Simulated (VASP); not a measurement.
# Si (P6_3/mmc) in VASP: notebook

The runs below take Si through relaxation of cell and atoms, with PBE.

Everything below comes from runs of VASP 6.6.1. Logs are shortened: lines on timing, memory, paths and dates and some standing lists are left out, and cuts for length are marked.

**1. The cell of the first run**

The structure is hexagonal, space group P6_3/mmc (No. 194). The conventional cell has a = 2.444 Å, b = 2.444 Å, c = 4.152 Å, α = 90.00°, β = 90.00°, γ = 120.00°. Si (site symmetry -6m2) has 12 Si at 2.44 to 2.51 Å within 3.2 Å.

**2. Relaxation of cell and atoms, PBE, target pressure 10 GPa, at which the enthalpy is minimised**

Input file INCAR:

```
SYSTEM = Si
ALGO = Normal
EDIFF = 1E-6
EDIFFG = -0.01
ENCUT = 600
GGA = PE
IBRION = 2
ISIF = 3
ISMEAR = 1
LASPH = .True.
LCHARG = .False.
LREAL = .False.
LWAVE = .False.
NELM = 100
NSW = 80
PREC = Accurate
PSTRESS = 100.0
SIGMA = 0.15
```

Input file KPOINTS:

```
k-points
0
Gamma
  15 15 8
  0 0 0
```

Input file POSCAR:

```
Si
1.0
    2.4440000000      0.0000000000      0.0000000000
   -1.2220000000      2.1165700000      0.0000000000
    0.0000000000      0.0000000000      4.1520000000
Si
2
Direct
    0.3333333333      0.6666666667      0.2500000000
    0.6666666667      0.3333333333      0.7500000000
```

Potentials or basis: VASP PAW PBE potentials, release 64 (Si).

The run is started by

```console
> cat potpaw_PBE.64/Si/POTCAR > POTCAR
> mpirun -np 1 vasp_std > vasp.out
```

OUTCAR:

```text
SYSTEM = Si
   EDIFF = 1E-6
   EDIFFG = -0.01
   ENCUT = 600
   GGA = PE
   IBRION = 2
   ISIF = 3
   ISMEAR = 1
   LASPH = .True.
   LREAL = .False.
   NELM = 100
   NSW = 80
   PREC = Accurate
   PSTRESS = 100.0

 ion  position               nearest neighbor table
   1  0.333  0.667  0.250-   2 2.51   2 2.51   2 2.51   2 2.51   2 2.51   2 2.51
   2  0.667  0.333  0.750-   1 2.51   1 2.51   1 2.51   1 2.51   1 2.51   1 2.51

  LATTYP: Found a hexagonal cell.
 ALAT       =     2.4440000000
 C/A-ratio  =     1.6988543372

  Lattice vectors:

 A1 = (   2.4440000000,   0.0000000000,   0.0000000000)
 A2 = (  -1.2220000000,   2.1165700000,   0.0000000000)
 A3 = (   0.0000000000,   0.0000000000,   4.1520000000)

Analysis of symmetry for initial positions (statically):
=====================================================================
 Subroutine PRICEL returns:
 Original cell was already a primitive cell.

 Routine SETGRP: Setting up the symmetry group for a
 hexagonal supercell.

 Subroutine GETGRP returns: Found 24 space group operations
 (whereof 12 operations were pure point group operations)
 out of a pool of 24 trial point group operations.

The static configuration has the point symmetry D_3d.
 The point group associated with its full space group is D_6h.

Analysis of symmetry for dynamics (positions and initial velocities):
=====================================================================
 Subroutine PRICEL returns:
 Original cell was already a primitive cell.

 Routine SETGRP: Setting up the symmetry group for a
 hexagonal supercell.

 Subroutine GETGRP returns: Found 24 space group operations
 (whereof 12 operations were pure point group operations)
 out of a pool of 24 trial point group operations.

The dynamic configuration has the point symmetry D_3d.
 The point group associated with its full space group is D_6h.

 Subroutine INISYM returns: Found 24 space group operations
 (whereof 12 operations are pure point group operations),
 and found     1 'primitive' translations

----------------------------------------------------------------------------------------

                                     Primitive cell

  volume of cell :      21.4779

  direct lattice vectors                    reciprocal lattice vectors
     2.444000000  0.000000000  0.000000000     0.409165303  0.236231261  0.000000000
    -1.222000000  2.116570000  0.000000000     0.000000000  0.472462522  0.000000000
     0.000000000  0.000000000  4.152000000     0.000000000  0.000000000  0.240847784

[... 89 lines left out ...]
   ISIF   =      3    stress and relaxation
   ISYM   =      2    0-nonsym 1-usesym 2-fastsym
   POTIM  = 0.5000    time-step for ionic-motion
   TEBEG  =    0.0;   TEEND  =   0.0 temperature during run
   PSTRESS=  100.0 pullay stress
   NELECT =       8.0000    total number of electrons
   NUPDOWN=      -1.0000    fix difference up-down
   EMIN   =  10.00;   EMAX   =-10.00  energy-range for DOS
   EFERMI =   0.00;   METHOD = LEGACY
   ISMEAR =     1;   SIGMA  =   0.15  broadening in eV -4-tet -1-fermi 0-gaus
   EFERMI_NEDOS =   21; number of points for ismear=-14 and -15
   IALGO  =     38    algorithm
   IMIX   =      4    mixing-type and parameters
     AMIX     =   0.40;   BMIX     =  1.00
     AMIX_MAG =   1.60;   BMIX_MAG =  1.00
  volume/ion in A,a.u.               =      10.74        72.47
  Fermi-wavevector in a.u.,A,eV,Ry     =   1.177898  2.225905 18.877325  1.387444
  Thomas-Fermi vector in A             =   2.314237
   LORBIT       =      0    0 simple, 1 ext, 2 COOP (PROOUT), +10 PAW based schemes
   GGA     = PE    functional components
   LHFCALC =     F    Hartree Fock is set to
   AEXX    =    0.0000 exact exchange contribution
   IVDW    =     0    specifies the selected vdW correction
   LEPSILON=     F    determine dielectric tensor
   LRPA    =     F    only Hartree local field effects (RPA)
 conjugate gradient relaxation of ions
 non-spin polarized calculation
 Methfessel and Paxton  Order N= 1 SIGMA  =   0.15
  energy-cutoff  :      600.00
  volume of cell :       21.48
 maximum number of plane-waves:       741
 NGX is ok and might be reduce to    20
   NGX =  9   NGY =  9   NGZ = 17

--------------------------------------- Ionic step        1  -------------------------------------------

 number of electron       7.9999999 magnetization

 Free energy of the ion-electron system (eV)
  ---------------------------------------------------
  ext. energy  EPLUGINS =         0.00000000
  ---------------------------------------------------
  free energy    TOTEN  =        -9.00143199 eV

  energy without entropy =       -9.00287193  energy(sigma->0) =       -9.00191197

------------------------ aborting loop because EDIFF is reached ----------------------------------------

  FORCE on cell =-STRESS in cart. coord.  units (eV):
  Direction    XX          YY          ZZ          XY          YZ          ZX
  --------------------------------------------------------------------------------------
  -------------------------------------------------------------------------------------
  Total        6.5848026      6.5848269      6.5557754      0.0000000      0.0000000      0.0000000
  in kB      491.2042979    491.2061142    489.0389709      0.0000000      0.0000000      0.0000000
  external PRESSURE =     390.4831277 kB  Pullay stress =     100.0000000 kB
[... 25 lines left out ...]
--------------------------------------- Ionic step        2  -------------------------------------------

 number of electron       7.9999999 magnetization

 E-fermi :   9.4147     XC(G=0): -10.9587

 val. band max:        9.4133104200   @ k =   0.4000   0.1333   0.1250
 cond. band min:       9.4412828393   @ k =   0.2667   0.2000   0.5000
 fundamental gap:      0.0279724193
 Fermi energy:         9.4147119701

 k-point     1 :       0.0000    0.0000    0.0000
  band No.  band energies     occupation
      1      -4.5137      2.00000
      2       1.4319      2.00000
      3       2.6876      2.00000
      4      17.7085      0.00000
      5      17.7085      0.00000
      6      19.1270      0.00000
      7      19.1271      0.00000
      8      20.0830      0.00000
[... 442 lines left out ...]
--------------------------------------- Ionic step        7  -------------------------------------------

 number of electron       7.9999999 magnetization

 Free energy of the ion-electron system (eV)
  ---------------------------------------------------
  ext. energy  EPLUGINS =         0.00000000
  ---------------------------------------------------
  free energy    TOTEN  =        -9.76548492 eV

  energy without entropy =       -9.76747798  energy(sigma->0) =       -9.76614927

 E-fermi :  11.5847     XC(G=0): -11.6140

 val. band max:       11.5845531710   @ k =   0.2667   0.2000   0.5000
 cond. band min:      11.6585891220   @ k =   0.4000   0.0000   0.1250
 fundamental gap:      0.0740359511
 Fermi energy:        11.5847177968

 k-point     1 :       0.0000    0.0000    0.0000
  band No.  band energies     occupation
      1      -3.8603      2.00000
      2       3.1473      2.00000
      3       3.7848      2.00000
      4      21.1608      0.00000
      5      21.1608      0.00000
      6      22.2736      0.00000
      7      22.2736      0.00000
      8      22.8370      0.00000
[... 286 lines left out ...]
  energy  without entropy=       -9.7674779774  energy(sigma->0) =       -9.76614927

  enthalpy is  TOTEN    =        -8.1353622999 eV   P V=        1.6301226172

 reached required accuracy - stopping structural energy minimisation
```

OSZICAR:

```text
N       E                     dE             d eps       ncg     rms          rms(c)
DAV:   1     0.803650757896E+01    0.80365E+01   -0.41558E+03  2160   0.975E+02
DAV:   2    -0.890541159248E+01   -0.16942E+02   -0.16334E+02  3240   0.888E+01
DAV:   3    -0.907381706348E+01   -0.16841E+00   -0.16300E+00  2920   0.105E+01
[... 44 lines left out ...]
       N       E                     dE             d eps       ncg     rms          rms(c)
DAV:   1    -0.976550210322E+01   -0.36737E-02   -0.10222E-03  2840   0.186E-01    0.338E-02
DAV:   2    -0.976549175535E+01    0.10348E-04   -0.55899E-06  2432   0.206E-02    0.184E-02
DAV:   3    -0.976548500129E+01    0.67541E-05   -0.52118E-06  2432   0.146E-02    0.451E-03
DAV:   4    -0.976548491707E+01    0.84214E-07   -0.16041E-08  1256   0.150E-03
   7 F= -.81353623E+01 E0= -.81360267E+01  d E =-.205996E-04
```

It took 2 min on 1 thread of Intel Xeon 8259CL, shared host; peak memory 0.15 GiB.

What came out:

- Free energy: -9.7655 eV
- Relaxed volume: 13.06 Å³/atom
- Relaxed cell: a = 2.613 Å, b = 2.613 Å, c = 4.417 Å, α = 90.00°, β = 90.00°, γ = 120.00°
- Space group after relaxing (to 0.05 Å): P6_3/mmc (No. 194)
- Energy change on relaxing (the enthalpy is what falls): -382.0 meV/atom
- Ionic steps: 7
- Pressure after relaxing: 9.9 GPa
- Band gap on the k mesh: zero (band 4 reaches 21.16 eV, above the bottom of band 5 at 7.57 eV)

Step by step:
```tsv
step	energy change (eV)	largest force (eV/Å)	pressure (GPa)	volume (Å³)
1	0.0000	0.0000	49.05	21.48
2	-0.7989	0.0000	-5.04	30.68
3	-0.7659	0.0000	9.74	26.15
4	-0.7597	0.0000	10.25	26.06
5	-0.7604	0.0000	10.21	26.06
6	-0.7604	0.0000	10.22	26.06
7	-0.7641	0.0000	9.92	26.12
```

Final structure:
```
CELL_PARAMETERS angstrom
2.61302 0.00000 0.00000
-1.30651 2.26295 0.00000
0.00000 0.00000 4.41685
ATOMIC_POSITIONS crystal
Si 0.33333 0.66667 0.25000
Si 0.66667 0.33333 0.75000
```

Levels at points of the mesh, in eV from the Fermi level:
```csv
k point,band 1,band 2,band 3,band 4,band 5,band 6,band 7,band 8
"(0.00, 0.00, 0.00)",-15.45,-8.44,-7.80,9.58,9.58,10.69,10.69,11.25
"(0.00, 0.00, 0.50)",-13.59,-13.59,0.66,0.66,11.06,11.06,11.06,11.06
```

Caveat: the cell is relaxed towards a set pressure, so the enthalpy falls and the energy may rise; the volume moved by over 15 % at a fixed basis, so the end points are rough. Zero-point motion and thermal expansion aren't in these numbers.

**3. Relaxation of cell and atoms, PBE, target pressure 20 GPa, at which the enthalpy is minimised**

Input file INCAR:

```
PREC = Accurate
ENCUT = 600
EDIFF = 1E-6
ISMEAR = 1
SIGMA = 0.15
LREAL = False
LASPH = True
NELM = 60
ALGO = Normal
ISIF = 3
LWAVE = False
LCHARG = False
GGA = PE
IBRION = 2
NSW = 80
EDIFFG = -0.01
PSTRESS = 200.0
```

Input file KPOINTS:

```
Automatic mesh
0
Gamma
  15 15 8
```

POSCAR is that of step 2.

Potentials or basis: VASP PAW PBE potentials, release 64 (Si).

The run is started by

```console
> cat potpaw_PBE.64/Si/POTCAR > POTCAR
> mpirun -np 1 vasp_std > vasp.out
```

Wall time 1.9 min (1 thread of Intel Xeon 8259CL, shared host); peak memory 0.15 GiB.

Results (log left out):

```yaml
Free_energy: -9.6101 eV
Relaxed_volume: 12.21 Å³/atom
Relaxed_cell: a = 2.557 Å, b = 2.557 Å, c = 4.314 Å, α = 90.00°, β = 90.00°, γ = 120.00°
Space_group_after_relaxing_to_0.05_Å: P6_3/mmc (No. 194)
Energy_change_on_relaxing_the_enthalpy_is_what_falls: -304.3 meV/atom
Ionic_steps: 9
Pressure_after_relaxing: 20.0 GPa
Band_gap_on_the_k_mesh: zero (band 4 reaches 22.70 eV, above the bottom of band 5 at 8.52 eV)
```

Step by step:
```tsv
step	energy change (eV)	largest force (eV/Å)	pressure (GPa)	volume (Å³)
1	0.0000	0.0000	49.05	21.48
2	-0.8311	0.0000	1.54	28.12
3	-0.6181	0.0000	19.42	24.51
4	-0.6095	0.0000	19.90	24.44
5	-0.6017	0.0000	20.34	24.38
6	-0.6037	0.0000	20.30	24.39
7	-0.6037	0.0000	20.31	24.39
8	-0.6127	0.0000	19.79	24.46
9	-0.6086	0.0000	20.02	24.43
```

Final structure:
```xyz
2
Lattice="2.5569 0.0000 0.0000 -1.2785 2.2144 0.0000 0.0000 0.0000 4.3140" Properties=species:S:1:pos:R:3 pbc="T T T"
Si    0.0000    1.4762    1.0785
Si    1.2785    0.7381    3.2355
```

Levels at points of the mesh, in eV from the Fermi level:
```csv
k point,band 2,band 3,band 4,band 5,band 6,band 7
"(0.00, 0.00, 0.00)",-8.61,-8.24,10.17,10.17,11.08,11.08
"(0.00, 0.00, 0.50)",-14.14,0.74,0.74,11.75,11.75,11.75
```

Caveat: the cell is relaxed towards a set pressure, so the enthalpy falls and the energy may rise. PBE usually gives volumes a little too large and moduli too small.
